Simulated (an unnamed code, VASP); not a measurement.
# Cross-check of BiSb between VASP and the unnamed code

One calculation is typed for both programs; each brings its own data sets. How far apart do they land? The cell is taken from a series of runs on this material, whose earlier steps may have relaxed, scaled, displaced or heated it; both programs get it as it stands.

Method: plane waves, with VASP 6.6.1 beside it; PBE, in the unnamed code.

## (1) Set-up

The cell holds 2 atoms: 1 Bi and 1 Sb. Cell: a = 4.243 Å, b = 4.243 Å, c = 26.866 Å, α = 90.0°, β = 90.0°, γ = 60.0°. Vacuum lies along c.

Coordinates:

```xyz
2
Lattice="4.2435 0.0000 0.0000 2.1217 3.6750 0.0000 0.0000 0.0000 26.8661" Properties=species:S:1:pos:R:3
Bi    0.0000    0.0000    7.8582
Sb    4.2435    2.4500    9.5341
```

## (2) VASP: single point, PBE

With cell and atoms fixed, the geometry can't cause a difference; cores, projectors, grids and the points listed under the comparison can.

Lines of VASP's logs that name or quote its potential files are left out.

Input file INCAR:

```
SYSTEM = BiSb
ALGO = Normal
DIPOL = 0.5 0.5 0.324
EDIFF = 1E-6
ENCUT = 520
GGA = PE
IDIPOL = 3
ISIF = 2
ISMEAR = -1
LASPH = .TRUE.
LCHARG = .FALSE.
LDIPOL = .TRUE.
LREAL = .FALSE.
LWAVE = .FALSE.
NBANDS = 17
NELM = 60
PREC = Accurate
SIGMA = 0.05
```

Input file POSCAR:

```
BiSb
1.0
    4.2434945339      0.0000000027      0.0000000000
    2.1217472646      3.6749740685      0.0000000000
    0.0000000000      0.0000000000     26.8661285731
Bi Sb
1 1
Direct
    0.0000000000      0.0000000000      0.2924935331
    0.6666666667      0.6666666667      0.3548726485
```

Input file KPOINTS:

```
k-points
0
G
  7 7 1
  0 0 0
```

The projector-augmented-wave data sets are Bi_d and Sb (PBE family, release 64).

Command:

```sh
> mpirun -np 1 vasp_std > vasp.out
```

Numbers of over 12 decimals in the logs are rounded to 6 here.

Log:

```text
[banner, memory and clock lines left out]
POSCAR found type information on POSCAR BiSb
 POSCAR found :  2 types and       2 ions
 LDA part: xc-table for (Slater+PW92), standard interpolation
 POSCAR, INCAR and KPOINTS ok, starting setup
 FFT: planning ... GRIDC
 FFT: planning ... GRID_SOFT
 FFT: planning ... GRID
 WAVECAR not read
 entering main loop
N       E                     dE             d eps       ncg     rms          rms(c)
DAV:   1     0.119843881515E+03    0.11984E+03   -0.77998E+03   336   0.799E+02
DAV:   2     0.134273157631E+01   -0.11850E+03   -0.11721E+03   341   0.208E+02
DAV:   3    -0.761849204638E+01   -0.89612E+01   -0.89470E+01   338   0.658E+01
DAV:   4    -0.787785771092E+01   -0.25937E+00   -0.25934E+00   402   0.121E+01
DAV:   5    -0.788391382879E+01   -0.60561E-02   -0.60560E-02   446   0.132E+00    0.223E+00
DAV:   6    -0.782550032873E+01    0.58414E-01   -0.32912E-01   378   0.222E+00    0.134E+00
DAV:   7    -0.781019377016E+01    0.15307E-01   -0.89467E-02   306   0.120E+00    0.648E-01
DAV:   8    -0.780397195722E+01    0.62218E-02   -0.29210E-02   321   0.785E-01    0.133E-01
DAV:   9    -0.780414003570E+01   -0.16808E-03   -0.22732E-03   351   0.273E-01    0.869E-02
DAV:  10    -0.780357266714E+01    0.56737E-03   -0.10414E-03   314   0.138E-01    0.293E-02
DAV:  11    -0.780360605128E+01   -0.33384E-04   -0.51019E-05   308   0.436E-02    0.185E-02
DAV:  12    -0.780364315808E+01   -0.37107E-04   -0.19073E-04   306   0.623E-02    0.827E-03
DAV:  13    -0.780371230038E+01   -0.69142E-04   -0.15255E-05   293   0.179E-02    0.594E-03
DAV:  14    -0.780384412851E+01   -0.13183E-03   -0.20298E-05   280   0.292E-02    0.376E-03
DAV:  15    -0.780389475454E+01   -0.50626E-04   -0.18896E-06   276   0.122E-02    0.182E-03
DAV:  16    -0.780394227895E+01   -0.47524E-04   -0.46140E-06   269   0.741E-03    0.114E-03
DAV:  17    -0.780397229081E+01   -0.30012E-04   -0.13967E-06   269   0.319E-03    0.797E-04
DAV:  18    -0.780398224702E+01   -0.99562E-05   -0.35858E-07   240   0.147E-03    0.356E-04
DAV:  19    -0.780398859797E+01   -0.63510E-05   -0.20655E-07   241   0.130E-03    0.161E-04
DAV:  20    -0.780399096050E+01   -0.23625E-05   -0.75134E-08   237   0.133E-03    0.112E-04
DAV:  21    -0.780399154970E+01   -0.58920E-06   -0.11012E-08   236   0.599E-04
   1 F= -.78039915E+01 E0= -.78039892E+01  d E =-.477392E-05
```

From OUTCAR (step 2):

```text
 ion  position               nearest neighbor table
   1  0.000  0.000  0.292-   2 2.97   2 2.97   2 2.97
   2  0.667  0.667  0.355-   1 2.97   1 2.97   1 2.97

----------------------------------------------------------------------------------------

  volume of cell :     418.9701

  direct lattice vectors                    reciprocal lattice vectors
     4.243494534  0.000000003  0.000000000     0.235654834 -0.136055382  0.000000000
     2.121747265  3.674974069  0.000000000    -0.000000000  0.272110764  0.000000000
     0.000000000  0.000000000 26.866128573     0.000000000  0.000000000  0.037221589

 Following reciprocal coordinates:
            Coordinates               Weight
  0.000000  0.000000  0.000000      1.000000
  0.142857  0.000000  0.000000      6.000000
  0.285714  0.000000  0.000000      6.000000
  0.428571  0.000000  0.000000      6.000000
  0.285714  0.142857  0.000000      6.000000
  0.428571  0.142857  0.000000     12.000000
 -0.428571  0.142857  0.000000      6.000000
 -0.428571  0.285714  0.000000      6.000000
   k-points           NKPTS =      8   k-points in BZ     NKDIM =      8   number of bands    NBANDS=     17
   number of dos      NEDOS =    301   number of ions     NIONS =      2
   total plane-waves  NPLWV = 204800
   dimension x,y,z NGX =    32 NGY =   32 NGZ =  200
   dimension x,y,z NGXF=    64 NGYF=   64 NGZF=  400
   ions per type =               1   1
   NGX,Y,Z   is equivalent  to a cutoff of  12.54, 12.54, 12.38 a.u.
   NGXF,Y,Z  is equivalent  to a cutoff of  25.07, 25.07, 24.75 a.u.
 SYSTEM =  BiSb
   PREC   = accura    normal or accurate (medium, high low for compatibility)
   ISTART =      0    job   : 0-new  1-cont  2-samecut
   ICHARG =      2    charge: 1-file 2-atom 10-const
   ISPIN  =      1    spin polarized calculation?
   LNONCOLLINEAR =      F non collinear calculations
   LSORBIT =      F    spin-orbit coupling
   LASPH  =      T    aspherical Exc in radial PAW
   ENCUT  =  520.0 eV  38.22 Ry    6.18 a.u.   7.89  7.89 49.95*2*pi/ulx,y,z
[...]
ISIF   =      2    stress and relaxation
   ISYM   =      2    0-nonsym 1-usesym 2-fastsym
   POTIM  = 0.5000    time-step for ionic-motion
   TEBEG  =    0.0;   TEEND  =   0.0 temperature during run
   PSTRESS=    0.0 pullay stress
   NELECT =      20.0000    total number of electrons
   NUPDOWN=      -1.0000    fix difference up-down
   EMIN   =  10.00;   EMAX   =-10.00  energy-range for DOS
   EFERMI =   0.00;   METHOD = LEGACY
   ISMEAR =    -1;   SIGMA  =   0.05  broadening in eV -4-tet -1-fermi 0-gaus
   EFERMI_NEDOS =   21; number of points for ismear=-14 and -15
   IALGO  =     38    algorithm
   IMIX   =      4    mixing-type and parameters
     AMIX     =   0.40;   BMIX     =  1.00
     AMIX_MAG =   1.60;   BMIX_MAG =  1.00
  volume/ion in A,a.u.               =     209.49      1413.67
  Fermi-wavevector in a.u.,A,eV,Ry     =   0.593869  1.122249  4.798504  0.352680
  Thomas-Fermi vector in A             =   1.643233
   LORBIT       =      0    0 simple, 1 ext, 2 COOP (PROOUT), +10 PAW based schemes
   GGA     = PE    functional components
   LHFCALC =     F    Hartree Fock is set to
   AEXX    =    0.0000 exact exchange contribution
   IVDW    =     0    specifies the selected vdW correction
   LEPSILON=     F    determine dielectric tensor
   LRPA    =     F    only Hartree local field effects (RPA)
 non-spin polarized calculation
  energy-cutoff  :      520.00
  volume of cell :      418.97
 maximum number of plane-waves:     11312
   NGX = 15   NGY = 15   NGZ = 99

 number of electron      19.9999998 magnetization

 dipolmoment           0.000000      0.000000      0.050217 electrons x Angstroem

 Free energy of the ion-electron system (eV)
  ---------------------------------------------------
  PAW double counting   =      2039.36819658    -1956.74023068
  entropy T*S    EENTRO =        -0.00000477
  ext. energy  EPLUGINS =         0.00000000
  ---------------------------------------------------
  free energy    TOTEN  =        -7.80399155 eV

  energy without entropy =       -7.80398678  energy(sigma->0) =       -7.80398916

 E-fermi :  -2.3447

 val. band max:       -2.8362073516   @ k =   0.0000   0.0000   0.0000
 cond. band min:      -1.8790727495   @ k =   0.0000   0.0000   0.0000
 fundamental gap:      0.9571346021
 Fermi energy:        -2.3447021057

 k-point     1 :       0.0000    0.0000    0.0000
  band No.  band energies     occupation
      1     -25.1818      2.00000
      2     -25.1818      2.00000
      3     -25.1421      2.00000
      4     -25.1421      2.00000
      5     -25.1339      2.00000
      6     -14.7174      2.00000
      7      -9.9626      2.00000
      8      -3.4409      2.00000
      9      -2.8362      1.99989
     10      -2.8362      1.99989
     11      -1.8791      0.00018
     12      -0.1456      0.00000
     13      -0.1456      0.00000
     14       1.0553      0.00000
     15       1.5659      0.00000
     16       1.7402      0.00000
     17       2.2578      0.00000

 k-point     2 :       0.1429    0.0000    0.0000
  band No.  band energies     occupation
      1     -25.1830      2.00000
      2     -25.1782      2.00000
      3     -25.1441      2.00000
      4     -25.1423      2.00000
      5     -25.1317      2.00000
      6     -14.5333      2.00000
      7     -10.0108      2.00000
      8      -4.2855      2.00000
      9      -3.3878      2.00000
     10      -3.2340      2.00000
     11      -1.2268      0.00000
     12      -0.1520      0.00000
     13       0.2013      0.00000
     14       1.3213      0.00000
     15       1.8008      0.00000
     16       1.9823      0.00000
     17       2.4848      0.00000

 k-point     3 :       0.2857    0.0000    0.0000
  band No.  band energies     occupation
      1     -25.1862      2.00000
      2     -25.1704      2.00000
      3     -25.1484      2.00000
      4     -25.1425      2.00000
      5     -25.1264      2.00000
      6     -14.0229      2.00000
      7     -10.3124      2.00000
      8      -5.5043      2.00000
      9      -3.8650      2.00000
     10      -3.5801      2.00000
     11      -1.7072      0.00001
     12       0.2467      0.00000
     13       0.5423      0.00000
     14       1.8349      0.00000
     15       2.3729      0.00000
     16       2.5888      0.00000
     17       3.0958      0.00000

------------------------ aborting loop because EDIFF is reached ----------------------------------------

 vacuum level on the upper side and lower side of the slab       (xc-potential included)         0.279        -0.292

  FORCE on cell =-STRESS in cart. coord.  units (eV):
  Direction    XX          YY          ZZ          XY          YZ          ZX
  --------------------------------------------------------------------------------------
  augment   116.11316   116.11316   115.62162     0.00000     0.00000     0.00000
  -------------------------------------------------------------------------------------
  Total       -0.0150514     -0.0150514      0.0462624      0.0000000     -0.0000000     -0.0000000
  in kB       -0.0575579     -0.0575579      0.1769113      0.0000000     -0.0000000     -0.0000000
  external PRESSURE =       0.0205985 kB  Pullay stress =       0.0000000 kB

 VOLUME and BASIS-vectors are now :
 -----------------------------------------------------------------------------
  energy-cutoff  :      520.00
  volume of cell :      418.97
      direct lattice vectors                 reciprocal lattice vectors
     4.243494534  0.000000003  0.000000000     0.235654834 -0.136055382  0.000000000
     2.121747265  3.674974069  0.000000000    -0.000000000  0.272110764  0.000000000
     0.000000000  0.000000000 26.866128573     0.000000000  0.000000000  0.037221589

 POSITION                                       TOTAL-FORCE (eV/Angst)
 -----------------------------------------------------------------------------------
      0.00000      0.00000      7.85817         0.000000      0.000000     -0.037786
      4.24349      2.44998      9.53405        -0.000000     -0.000000      0.037786
 -----------------------------------------------------------------------------------
    total drift:                                0.000000      0.000000      0.000485

  FREE ENERGIE OF THE ION-ELECTRON SYSTEM (eV)
  ---------------------------------------------------
  free  energy   TOTEN  =        -7.8039915497 eV

  energy  without entropy=       -7.8039867758  energy(sigma->0) =       -7.80398916

 vacuum level on the upper side and lower side of the slab         1.981         1.398

[... 5 further parts left out ...]
```

## (3) the unnamed code: single point, PBE

The unnamed code runs on its default PAW (the set named soft_2) files.

The same cell, functional, mesh and smearing now go to the unnamed code, which takes its cutoff from its data sets.

Input file input.yaml:

```yaml
crystal:
  lattice:
    - [4.2434945339, 2.7e-09, 0.0]
    - [2.1217472646, 3.6749740685, 0.0]
    - [0.0, 0.0, 26.8661285731]
  atoms:
    - { symbol: Bi, position: [0.0, 0.0, 0.2924935331] }
    - { symbol: Sb, position: [0.6666666667, 0.6666666667, 0.3548726485] }
  periodic: [true, true, false]
kpoints:
  mp_grid: { grid: [7, 7, 1] }
  band_path:
    path:
      - [0.0, 0.0, 0.0]
      - [0.0, -0.5, 0.0]
      - [0.33333333, -0.33333333, 0.0]
      - [0.0, 0.0, 0.0]
    npoints: 20
scf:
  occupations: { method: fermi_dirac, width: 0.05 }
  n_extra_bands: 6
hamiltonian:
  xc: pbe
  pseudopotentials: { kind: paw }
output:
  forces: true
  stress: true
  populations: true
  write_bands: true
  write_density: true
  write_potential: true
  elf: true
  volumetric_format: npy
```

Command:

```sh
> dft run input.yaml --threads 4 --pin off --max-ram 8192MiB --backend cpu --events-out ev --progress --plain --runs-dir out
```

Log:

```text
scf.n_extra_bands = 6 over 15 filled bands (N_el = 30.0): the run solves 21 bands
Engine: dft, x86_64-unknown-linux-gnu
Pseudopotentials: kind: paw
Pseudopotential: Bi, paw, valence charge 15, recommended cutoff 420 eV (normal), Bi.paw
Pseudopotential: Sb, paw, valence charge 15, recommended cutoff 420 eV (normal), Sb.paw
Functional definition: PBE
  parameter kappa = 0.804
  parameter beta = 0.066725
  exchange = pbe_x(kappa = kappa, mu = beta*pi^2/3)
  correlation = pbe_c(beta = beta)
Crystal: 2 atoms, lattice volume = 418.970 Å³
Basis set: ecut = 420 eV, 8159 PW (Γ), exchange–correlation on 60×60×360 points (8 copies of the dense FFT grid, shifted against one another)
Bands: 21, of which v1, the nominal top of the filled ones, is band 15 counted from 1 (14 counted from 0)
Symmetry: 6 space group operations
Space group: P3m1 (ITA 156), of the structure as read, at distance tolerance 7.5e-5 Å
k-points: 8 of 49 (time reversal used)
Non-local potential: Bi, projectors of the file, l = 0: 2, l = 1: 2, l = 2: 2, l = 3: 2
Non-local potential: Sb, projectors of the file, l = 0: 2, l = 1: 2, l = 2: 2, l = 3: 2
PAW form: soft (Blöchl's): semilocal exchange-correlation on the pseudo side does not see the compensation charge
PAW one-centre angular grid: Bi, 590 points (default); XC on 64 Gauss nodes
PAW one-centre angular grid: Sb, 590 points (default); XC on 64 Gauss nodes
Initial density: superposition of atomic densities (neutral atoms: chi_scale 0, normalization atom), corrected by the library's trained network
Initial wavefunctions: pseudopotential atomic-orbital guess
Functional: x = pbe(κ = 0.804, μ = 0.219515), c = pbe(β = 0.066725)
SCF iter   1: F=—  HF=-18880.825226 eV  |F-HF|=—  |Δ(HF+E_count)|=         —  Δρ=7.10e-4  dr2=2.43e-2  ethr=1.77e-3  ⟨swp⟩=12.2  Hψ=1317  notcnv=0  defer=1
preconditioner: auto → Resta (q_TF=auto, 1.758 Å⁻¹)  ε∞=1.4  [insulator: Δε(μ)=1.006 eV  Ē_g=8.807 eV  σ=0.050 eV  W_gap=1.00  n_scr=32 (ndim 8)  ℏωp=5.7 eV  f_vac=0.774  D(μ)=0.00/eV (n_scr^D=0)  ε∞_Penn≈1.4  vacuum switching on, ρ_ref=5.6e-3 e/Å³]
SCF iter   2: F=—  HF=-18880.837630 eV  |F-HF|=—  |Δ(HF+E_count)|=   1.24e-2  Δρ=1.60e-3  dr2=1.30e-1  ethr=8.10e-5  ⟨swp⟩=4.8  Hψ=476  notcnv=0  defer=10
SCF iter   3: F=—  HF=-18880.824953 eV  |F-HF|=—  |Δ(HF+E_count)|=   1.27e-2  Δρ=3.03e-4  dr2=1.80e-3  ethr=8.10e-5  ⟨swp⟩=3.6  Hψ=267  notcnv=0  defer=10
SCF iter   4: F=—  HF=-18880.825439 eV  |F-HF|=—  |Δ(HF+E_count)|=   4.86e-4  Δρ=1.67e-4  dr2=1.29e-4  ethr=5.99e-6  ⟨swp⟩=3.5  Hψ=360  notcnv=0  defer=10
SCF iter   5: F=—  HF=-18880.825424 eV  |F-HF|=—  |Δ(HF+E_count)|=   1.45e-5  Δρ=5.60e-5  dr2=1.35e-5  ethr=4.31e-7  ⟨swp⟩=2.5  Hψ=307  notcnv=0  defer=10
SCF iter   6: F=—  HF=-18880.825339 eV  |F-HF|=—  |Δ(HF+E_count)|=   8.54e-5  Δρ=1.78e-5  dr2=1.85e-6  ethr=4.51e-8  ⟨swp⟩=2.8  Hψ=317  notcnv=0  defer=10
SCF iter   7: F=—  HF=-18880.825339 eV  |F-HF|=—  |Δ(HF+E_count)|=   8.34e-8  Δρ=5.30e-6  dr2=1.26e-7  ethr=6.16e-9  ⟨swp⟩=2.9  Hψ=310  notcnv=0  defer=10
SCF iter   8: F=-18880.825339 eV  HF=-18880.825339 eV  |F-HF|=9.90e-9  |Δ(HF+E_count)|=   1.26e-7  Δρ=1.08e-6  dr2=5.33e-9  ethr=3.33e-10  ⟨swp⟩=26.9  Hψ=1732  notcnv=0
SCF 1 converged in 8 iterations: F = -18880.825339 eV  dr2 = 5.33e-9
  greatest PAW one-centre occupation: 0.996 electrons in one spin orbital (limit 2), on the Sb atom at site 1 (counted from 0), in its partial waves of l = 2
NSCF: frozen V_eff on 61 k-points
SCF converged after 8 iterations
Free energy (F): -18880.825339 eV
Harris-Foulkes:  -18880.825339 eV  (|F-HF|=9.90e-9)
Internal energy: -18880.825335 eV  (E = F + TS)
E sigma→0 (E₀):  -18880.825337 eV
Entropy (-TS):   -0.000004 eV (-0.002 meV/atom)
Fermi energy:    -4.012362 eV
--- Per-component energies (eV) ---
  E_band       = -690.406845
  E_kinetic    = 508.217731
  E_local      = -32494.586305  (includes V_loc(G=0)·N_el)
  E_nonlocal   = 921.281147
  E_hartree    = 15696.782786
  E_xc         = -288.329812
  E_vxc        = -238.529932  (∫ρ·V_xc dr)
  E_paw        = -15238.505518  (= ΣΔE_a)
  E_vpaw       = -780.360883  (= ΣTr[D̂ρ^β])
  E_aug_tail   = -0.000438  (compensation charges beyond the density's cutoff)
  E_ewald      = 12014.315073
  E_smearing   = -0.000004  (= −TS)
  E_closure    = -0.000000  (closes the sum)
  Σ components = -18880.825339   (vs F -18880.825339, Δ=0.00e0)
--- Forces (eV/Å), atoms counted from 1 ---
  atom   1  Bi    -0.00000000    -0.00000000    -0.00376662
  atom   2  Sb     0.00000000     0.00000000     0.00376985
  max |Σ_I F_I| component: 3.23e-6 eV/Å
--- 2D stress c σ (N/m, compression-positive) ---
        0.000427      -0.000000       0.000000
        0.000000       0.000427       0.000000
        0.000000       0.000000       0.000000
  P = ½ c Tr σ = 0.0004 N/m
--- Band table (eV; the first three rows and the last of 8) ---
  k-point 0: bands = [... 11 lower, -11.6596, -5.1414, -4.5121, -4.5121, -3.5341, -1.8283, -1.8283, -0.6321, ... 2 higher]
  k-point 1: bands = [... 11 lower, -11.7054, -5.9567, -5.0896, -4.9095, -2.9007, -1.8273, -1.4843, -0.3632, ... 2 higher]
  k-point 2: bands = [... 11 lower, -11.9995, -7.1834, -5.5398, -5.2826, -3.3846, -1.4314, -1.1483, 0.1446, ... 2 higher]
  k-point 7: bands = [... 11 lower, -12.7961, -7.6408, -6.7172, -5.9872, -2.8372, -1.5699, -1.0172, 1.7357, ... 2 higher]
  the weakly bound empty levels are not read free of the cell's end (no_gap_told)
--- Löwdin populations: 2 sites ---
  site symbol       q [e]
     0     Bi     14.9594
     1     Sb     14.9692
  spilling = 0.002378 (of n_electrons = 30.000000)
```

Wall time 5.8 s (4 threads of Intel Xeon Platinum 8488C (Sapphire Rapids), shared host); peak memory 0.81 GiB.

Reading the cycles: dr2 is the Hartree energy of the density residual (eV), the measure of convergence; HF is the Harris–Foulkes estimate of the energy, which meets the free energy F at convergence.

## (4) Side by side

Known differences besides the potentials themselves: the unnamed code cuts the interaction across the vacuum, VASP repeats the sheet with a dipole correction (LDIPOL); the data sets hold 30 valence electrons in the unnamed code (on its default PAW (the set named soft_2) files) and 20 in VASP; the cutoff is 420 eV in the unnamed code and 520 eV in VASP. Total energies have different zeros and are not compared.

Both answers:

```tsv
quantity	unnamed code	VASP	difference
gap on the k mesh (eV)	0.978	0.957	+0.021
```

Forces (eV/Å; atoms numbered as in POSCAR):

```tsv
atom	unnamed code x, y, z	VASP x, y, z
Bi1	0.000, 0.000, -0.004	0.000, 0.000, -0.038
Sb2	0.000, 0.000, 0.004	0.000, 0.000, 0.038
```

The forces differ by 20 meV/Å r.m.s., where the r.m.s. force is 0.002 eV/Å in the unnamed code and 0.022 eV/Å in VASP: the atoms lie near their places of rest in the unnamed code, so a percentage would say little (all taken over all components). A gap on the mesh is an upper bound, since the band edges may lie between its points; neither run holds spin-orbit coupling, which can move the band edges of a compound of Bi. Where the cell holds vacuum, a pressure given here is an average over it and none of the material.

## (5) Summary of results

- r.m.s. force difference (single point, PBE): 20 meV/Å

The r.m.s. force difference is 20 meV/Å (single point, PBE), beyond the 12 meV/Å picked in this series as the mark of a large difference. The data sets hold unlike numbers of valence electrons (30 in the unnamed code and 20 in VASP), so part of the differences may come from the potentials. What causes the difference of the single point, PBE pair stays open here. How closely two codes agree says nothing of how well the functional describes the real material.

[Lines on the potential files, build, host, timing and source positions are cut from VASP's logs without a mark.]

[Logs are printed without paths, hosts, clocks, repeated set-up lines and the standing remarks that a program may print on its own settings, such as how far it seeks lower states.]

[Hosts, paths, dates, database ids (printed as entryN), source tags and the programs' standing remarks are cut or masked in the printed files.]

[VASP runs that did not converge can be left out without a line of their own.]
